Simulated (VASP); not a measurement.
Input:

```cif
data_Eu4O4
_chemical_formula_sum 'Eu4 O4'
_space_group_name_H-M_alt 'Fm-3m'
_space_group_IT_number 225
_space_group_name_Hall '-F 4 2 3'
_cell_length_a 5.08580
_cell_length_b 5.08580
_cell_length_c 5.08580
_cell_angle_alpha 90.000
_cell_angle_beta 90.000
_cell_angle_gamma 90.000
loop_
_atom_site_label
_atom_site_type_symbol
_atom_site_symmetry_multiplicity
_atom_site_Wyckoff_symbol
_atom_site_fract_x
_atom_site_fract_y
_atom_site_fract_z
_atom_site_occupancy
Eu1 Eu 4 a 0.00000 0.00000 0.00000 1
O1 O 4 b 0.50000 0.50000 0.50000 1
```
(The calculation used a cell of 2 atoms; values per cell refer to that cell.)

Method: vdW-DF2, VASP's PBE PAW potentials (set 64) (plane waves; VASP). Run with 520 eV cut-off, 9×9×9 Γ-centred mesh, Gaussian smearing of 0.050 eV, potentials Eu_2 O.

The 4f electrons are frozen in the core of the lanthanide potential, so 4f levels, which can set the real gap, and their magnetism are missing.

**Question.** Give the energy at these volumes per atom, relative to the lowest: 15.44, 15.94, 16.43, 16.92, 17.42 Å³.

**Answer.** 22.0, 5.3, 0.0, 4.3, 16.7 meV/atom. A third-order Birch-Murnaghan fit gives B0 = 103 GPa and B0′ = 4.6.

Measured: a 5.127 Å at 10 K (computed value off by -0.8 %), as given by Steeneken et al., (2012), arXiv:1203.6771. The calculation is for a static lattice, while the measured a holds thermal and zero-point effects, which are part of the difference.

The compound is EuO in the rock salt structure. It was relaxed first.
